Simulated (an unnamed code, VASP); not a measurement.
# Cross-check of InSe between VASP and the unnamed code, part 2 of 2

One calculation is typed for both programs; each brings its own data sets and cutoff. How far apart do they land? The cell is taken from a series of VASP runs on this material, whose earlier steps may have relaxed, scaled or displaced it; both programs get it as it stands.

VASP 6.6.1 and the unnamed code.

So far: The structure; VASP: relaxation of cell and atoms, PBEsol with D3(BJ).

## 3. The unnamed code: relaxation of cell and atoms, PBEsol with D3(BJ)

Level of this step: the unnamed code beside VASP: Kohn-Sham DFT, plane waves, PBEsol with D3(BJ) (unnamed code).

The unnamed code runs on its default PAW (the set named soft_2) files.

The same cell, functional, mesh and smearing now go to the unnamed code, which takes its cutoff from its data sets.

The input, input.yaml:

```yaml
crystal:
  lattice:
    - [1.9827988414, 1.1447694449, 8.0517382199]
    - [-1.9827988414, 1.1447694449, 8.0517382199]
    - [0.0, -2.2895388897, 8.0517382199]
  atoms:
    - { symbol: In, position: [0.8869855437, 0.8869855437, 0.8869855437] }
    - { symbol: In, position: [0.0007828636, 0.0007828636, 0.0007828636] }
    - { symbol: Se, position: [0.1670559558, 0.1670559558, 0.1670559558] }
    - { symbol: Se, position: [0.3874756369, 0.3874756369, 0.3874756369] }
hamiltonian:
  xc: pbesol
  pseudopotentials: { kind: paw }
  dispersion: d3bj
kpoints:
  mp_grid: { grid: [6, 6, 6] }
scf:
  occupations: { method: gaussian, width: 0.03 }
relax:
  f_tol: 0.01
  max_steps: 60
  cell: { stress_tol: 0.05 }
output:
  forces: true
  stress: true
  write_density: true
  write_potential: true
  elf: true
  volumetric_format: npy
```

Run with:

```sh
dft run input.yaml --threads 4 --pin off --max-ram 9216MiB --backend cpu --events-out ev --progress --plain --runs-dir out
```

Numbers of over 12 decimals in the logs are rounded to 6 here.

Log:

```text
basis.fft_grid_basis auto: the FFT boxes are laid along the combinations [[1, -1, 0], [0, 1, 0], [0, -1, 1]] of the cell's own vectors, 3.966, 8.371 and 3.966 Å long. The dense box has 27×60×27 points. Along the cell's own vectors, as sized, it would have 60×60×60, 4.94 times as many. Of the 6 symmetry operations that the crystal satisfies within crystal.symmetry.tolerance (time reversal apart; of a slab, those that  [...]
Engine: dft, aarch64-unknown-linux-gnu
Pseudopotentials: kind: paw
Pseudopotential: In, paw, valence charge 13, recommended cutoff 420 eV (normal), In.paw
Pseudopotential: Se, paw, valence charge 16, recommended cutoff 420 eV (normal), Se.paw
Functional definition: PBEsol
  exchange = pbesol_x
  correlation = pbesol_c
Crystal: 4 atoms, lattice volume = 109.657 Å³
Basis set: ecut = 420 eV, 2157 PW (Γ), FFT grids on a1−a2, a2, −a2+a3, exchange–correlation on 54×120×54 points (8 copies of the dense FFT grid, shifted against one another)
Bands: 35, of which v1, the nominal top of the filled ones, is band 29 counted from 1 (28 counted from 0)
Symmetry: 6 space group operations
Space group: R3m (ITA 160), of the structure as read, at distance tolerance 4.8e-5 Å
k-points: 32 of 216 (time reversal used)
Non-local potential: In, projectors of the file, l = 0: 2, l = 1: 2, l = 2: 2, l = 3: 2
Non-local potential: Se, projectors of the file, l = 0: 2, l = 1: 2, l = 2: 3, l = 3: 1
PAW form: soft (Blöchl's): semilocal exchange-correlation on the pseudo side does not see the compensation charge
PAW frozen core: In, regenerated for the run's functional, and the local potential with it (the file was generated under x = pbe(κ = 0.804, μ = 0.219515), c = pbe(β = 0.066725))
PAW frozen core: Se, regenerated for the run's functional, and the local potential with it (the file was generated under x = pbe(κ = 0.804, μ = 0.219515), c = pbe(β = 0.066725))
PAW one-centre angular grid: In, 590 points (default); XC on 64 Gauss nodes
PAW one-centre angular grid: Se, 590 points (default); XC on 64 Gauss nodes
Initial density: superposition of atomic densities (neutral atoms: chi_scale 0, normalization atom), corrected by the library's trained network
Initial wavefunctions: pseudopotential atomic-orbital guess
Functional: x = pbesol(κ = 0.804, μ = 0.123457), c = pbesol(β = 0.046)
SCF iter   1: F=—  HF=-21902.364294 eV  |F-HF|=—  |Δ(HF+E_count)|=         —  Δρ=4.25e-3  dr2=4.23e-2  ethr=1.77e-3  ⟨swp⟩=7.0  Hψ=4815  notcnv=0
preconditioner: auto → Resta (q_TF=auto, 2.454 Å⁻¹)  ε∞=3.4  [insulator: Δε(μ)=0.312 eV  Ē_g=13.973 eV  σ=0.030 eV  W_gap=1.00  n_scr=30 (ndim 8)  ℏωp=21.9 eV  f_vac=0.056  D(μ)=0.00/eV (n_scr^D=0)  ε∞_Penn≈3.4]
SCF iter   2: F=—  HF=-21902.353387 eV  |F-HF|=—  |Δ(HF+E_count)|=   1.09e-2  Δρ=1.56e-3  dr2=2.77e-3  ethr=7.29e-5  ⟨swp⟩=2.7  Hψ=1587  notcnv=0  defer=38
SCF iter   3: F=—  HF=-21902.352950 eV  |F-HF|=—  |Δ(HF+E_count)|=   4.38e-4  Δρ=6.40e-4  dr2=5.38e-4  ethr=4.78e-6  ⟨swp⟩=2.4  Hψ=1877  notcnv=0  defer=38
SCF iter   4: F=—  HF=-21902.352985 eV  |F-HF|=—  |Δ(HF+E_count)|=   3.54e-5  Δρ=2.06e-4  dr2=5.24e-5  ethr=9.28e-7  ⟨swp⟩=2.0  Hψ=1302  notcnv=0  defer=38
SCF iter   5: F=—  HF=-21902.353009 eV  |F-HF|=—  |Δ(HF+E_count)|=   2.35e-5  Δρ=4.14e-5  dr2=2.56e-6  ethr=9.03e-8  ⟨swp⟩=2.0  Hψ=2010  notcnv=0  defer=38
SCF iter   6: F=—  HF=-21902.353010 eV  |F-HF|=—  |Δ(HF+E_count)|=   8.93e-7  Δρ=1.91e-5  dr2=4.61e-7  ethr=4.41e-9  ⟨swp⟩=2.0  Hψ=2010  notcnv=0  defer=38
SCF iter   7: F=-21902.353010 eV  HF=-21902.353010 eV  |F-HF|=3.33e-8  |Δ(HF+E_count)|=   4.63e-7  Δρ=4.90e-6  dr2=3.14e-8  ethr=1.72e-10  ⟨swp⟩=8.7  Hψ=7759  notcnv=0
SCF 1 converged in 7 iterations: F = -21902.353010 eV  dr2 = 3.14e-8
  greatest PAW one-centre occupation: 1.000 electrons in one spin orbital (limit 2), on the Se atom at site 2 (counted from 0), in its partial waves of l = 2
relax step   1: F+E_penalty+E_count = -21902.35301006 eV  Δ(F+E_penalty+E_count) = +0.000e0 eV  max|allowed force component| = 2.236e-2 eV/Å  Δτ_max = 0.0000 Å  P = -0.087 GPa  Ω = 109.657 Å³  (7 SCF iters, dr2 threshold 1.00e-7 eV, accepted)
[...]
relax step   2: F+E_penalty+E_count = -21902.35291957 eV  Δ(F+E_penalty+E_count) = +9.049e-5 eV  max|allowed force component| = 3.407e-2 eV/Å  Δτ_max = 0.0091 Å  P = +0.070 GPa  Ω = 109.688 Å³  energy of the carried Pulay correction = -5.822e-6 eV  (6 SCF iters, dr2 threshold 3.13e-8 eV, rejected (line search))
[...]
relax step   3: F+E_penalty+E_count = -21902.35309877 eV  Δ(F+E_penalty+E_count) = -8.871e-5 eV  max|allowed force component| = 3.573e-3 eV/Å  Δτ_max = 0.0024 Å  P = +0.001 GPa  Ω = 109.585 Å³  energy of the carried Pulay correction = +1.389e-5 eV  (8 SCF iters, accepted)
[...]
relax step   4: F+E_penalty+E_count = -21902.35308552 eV  Δ(F+E_penalty+E_count) = +1.325e-5 eV  max|allowed force component| = 3.577e-3 eV/Å  Δτ_max = 0.0000 Å  P = +0.001 GPa  Ω = 109.585 Å³  stress off target by 5.52e-3 GPa  SCF on the basis re-selected at this cell (its energy is not comparable with the rows above)  (3 SCF iters)
basis re-selected at this cell: Δ(F+E_penalty+E_count) = +1.325e-5 eV, ΔP = +0.000 GPa vs the last step (what re-selecting the basis moved, of the pressure what is left beyond the Pulay correction that the steps carried, after the strain that the cell walked since its last selection, with what the two solves' SCF thresholds leave and, on support functions, any second-order correction that the steps lacked; it is no m [...]
SCF converged after 3 iterations
Free energy (F): -21902.353086 eV
Harris-Foulkes:  -21902.353086 eV  (|F-HF|=2.91e-11)
Internal energy: -21902.353086 eV  (E = F + TS)
E sigma→0 (E₀):  -21902.353086 eV
Fermi energy:    8.249245 eV
--- Per-component energies (eV) ---
  E_band       = -875.301146
  E_kinetic    = 724.949933
  E_local      = -7657.643888  (includes V_loc(G=0)·N_el)
  E_nonlocal   = -448.480896
  E_hartree    = 3536.270615
  E_xc         = -633.947695
  E_vxc        = -396.390327  (∫ρ·V_xc dr)
  E_paw        = -11903.967389  (= ΣΔE_a)
  E_vpaw       = -170.276310  (= ΣTr[D̂ρ^β])
  E_aug_tail   = -0.001147  (compensation charges beyond the density's cutoff)
  E_ewald      = -5520.784127
  E_disp       = -1.237197  (pairwise vdW)
  E_core_change = 2.488706  (= ΣΔE_core)
  E_smearing   = -0.000000  (= −TS)
  E_closure    = 0.000000  (closes the sum)
  Σ components = -21902.353086   (vs F -21902.353086, Δ=0.00e0)
--- Forces (eV/Å), atoms counted from 1 ---
  atom   1  In    -0.00000000     0.00000000     0.00354217
  atom   2  In     0.00000000    -0.00000000    -0.00357697
  atom   3  Se     0.00000000    -0.00000000    -0.00086050
  atom   4  Se     0.00000000     0.00000000     0.00089526
  max |Σ_I F_I| component: 3.72e-8 eV/Å
--- Stress (GPa, compression-positive) ---
       -0.001117       0.000000       0.000000
        0.000000      -0.001117       0.000000
        0.000000       0.000000       0.005520
  P = ⅓ Tr σ = 0.0011 GPa (0.011 kbar)
--- Band table (eV; the first three rows and the last of 32) ---
  k-point 0: bands = [... 25 lower, 6.6073, 6.6073, 6.8479, 6.8479, 10.0084, 10.1499, 12.3749, 12.3749, ... 2 higher]
  k-point 1: bands = [... 25 lower, 6.2316, 6.2549, 6.5734, 6.8932, 10.2633, 10.7163, 11.7522, 12.4465, ... 2 higher]
  k-point 2: bands = [... 25 lower, 5.7184, 5.9618, 6.0526, 6.7005, 9.3671, 10.1144, 11.6607, 12.2992, ... 2 higher]
  k-point 31: bands = [... 25 lower, 6.5350, 6.9332, 6.9332, 8.0865, 8.4120, 10.2398, 12.2347, 12.2347, ... 2 higher]
--- Relaxed structure (3 steps of the walk, 2 accepted, 1 SCFs on fresh bases) ---
  F+E_penalty+E_count = -21902.35308552 eV   max|allowed force component| = 3.577e-3 eV/Å   (the final SCF, on the basis selected at the relaxed cell)
  cell:  # Å, volume = 109.5845 Å³
    - [1.982050, 1.144337, 8.052475]
    - [-1.982050, 1.144337, 8.052475]
    - [0, -2.288674, 8.052475]
  atoms:
    - { symbol: In, position: [0.886983, 0.886983, 0.886983] }
    - { symbol: In, position: [0.000783766, 0.000783766, 0.000783766] }
    - { symbol: Se, position: [0.167154, 0.167154, 0.167154] }
    - { symbol: Se, position: [0.387379, 0.387379, 0.387379] }
```

The job ended after 14 s (4 threads of Arm Neoverse V1, shared host; peak memory 0.46 GiB).

## 4. Differences

Known differences besides the potentials themselves: both relaxations stop at a tolerance, which leaves soft axes loose, and VASP keeps its plane-wave basis; the data sets hold 58 valence electrons in the unnamed code (default PAW (the set named soft_2) files) and 38 in VASP; the cutoff is 420 eV in the unnamed code and 450 eV in VASP; the unnamed code makes its cores anew for this functional, VASP keeps those of its PBE data sets; VASP leaves aspherical gradient terms in its spheres out (LASPH is not set), the unnamed code keeps them; the unnamed code adds a Pulay correction to the stress that steers its cell, VASP none. Total energies have different zeros and are not compared.

Compared:

```tsv
quantity	unnamed code	VASP	difference
volume (Å³)	109.58	109.66	-0.07 %
edge a after relaxation, in the typed setting (Å)	8.371	8.371	+0.01 %
```

The walks stopped with 0.00 GPa left in the unnamed code and 0.02 GPa in VASP; each walk ends within a tolerance, so the volume difference is uncertain by about these residues over the bulk modulus, most in soft cells.

## 5. Results

* difference in volume (relaxation of cell and atoms, PBEsol with D3(BJ)): -0.066 %

What this shows: The difference in volume is -0.066 % (relaxation of cell and atoms, PBEsol with D3(BJ)), within the 1.2 % picked in this series as the mark of a large difference, as far as the stopping tolerances let one tell. Such differences can come from data sets, numerical settings and the points named under the comparisons, not from the functional's error against experiment.

[Lines on the potential files, build, host, timing and source positions are cut from VASP's logs without a mark.]

[Logs are printed without paths, hosts, clocks, repeated set-up lines and the standing remarks that a program may print on its own settings, such as how far it seeks lower states.]

[Hosts, paths, dates, database ids (printed as entryN), source tags and the programs' standing remarks are cut or masked in the printed files.]
